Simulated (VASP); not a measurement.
A run of VASP 6.6.1 is set up as follows.

The input INCAR:

```
  PREC = Accurate
  ENCUT = 600
  EDIFF = 1E-6
  ISMEAR = -1
  SIGMA = 0.05
  LREAL = F
  LASPH = T
  NELM = 120
  ALGO = Normal
  ISIF = 2
  LWAVE = F
  LCHARG = T
  GGA = PS
  LELF = T
  LVHAR = T
  NBANDS = 24
  GGA_COMPAT = F
```

KPOINTS

```
regular mesh
0
Gamma
  13 13 10
```

Contents of POSCAR:

```
LuSi2
1.0
    3.7624606208      0.0000000000      0.0000000000
   -1.8812303104      3.2583864783      0.0000000000
    0.0000000000      0.0000000000      4.0634552484
Lu Si
1 2
Direct
    0.0000000000      0.0000000000      0.0000000000
    0.3333333333      0.6666666667      0.5000000000
    0.6666666667      0.3333333333      0.5000000000
```

Potentials or basis: VASP PAW PBE potentials, release 64 (Lu, Si).

The run is started by

```console
$ cat potpaw_PBE.64/Lu/POTCAR potpaw_PBE.64/Si/POTCAR > POTCAR
$ mpirun -np 1 vasp_std > vasp.out
```

Task: Predict the band gap on the k mesh.

Result: Zero (an odd number of electrons rules out a gap without spin polarisation).

Task: Estimate the pressure.

Result: 12.2 GPa.

Stress tensor (GPa, compression positive):
```
20.78  0.00  0.00
 0.00 20.78  0.00
 0.00  0.00 -5.01
```

Caveat: the cell stands under pressure; the PAW data sets were made with another functional, which shifts forces and pressure a little; spin-orbit coupling is left out, which moves the levels of the heavy elements.

Cost: the PBEsol single point behind this (3 atoms in its input) took 81 s (wall time) on one MPI rank of AMD EPYC 9R14 (Zen 4). The host was shared, so the time is rough.
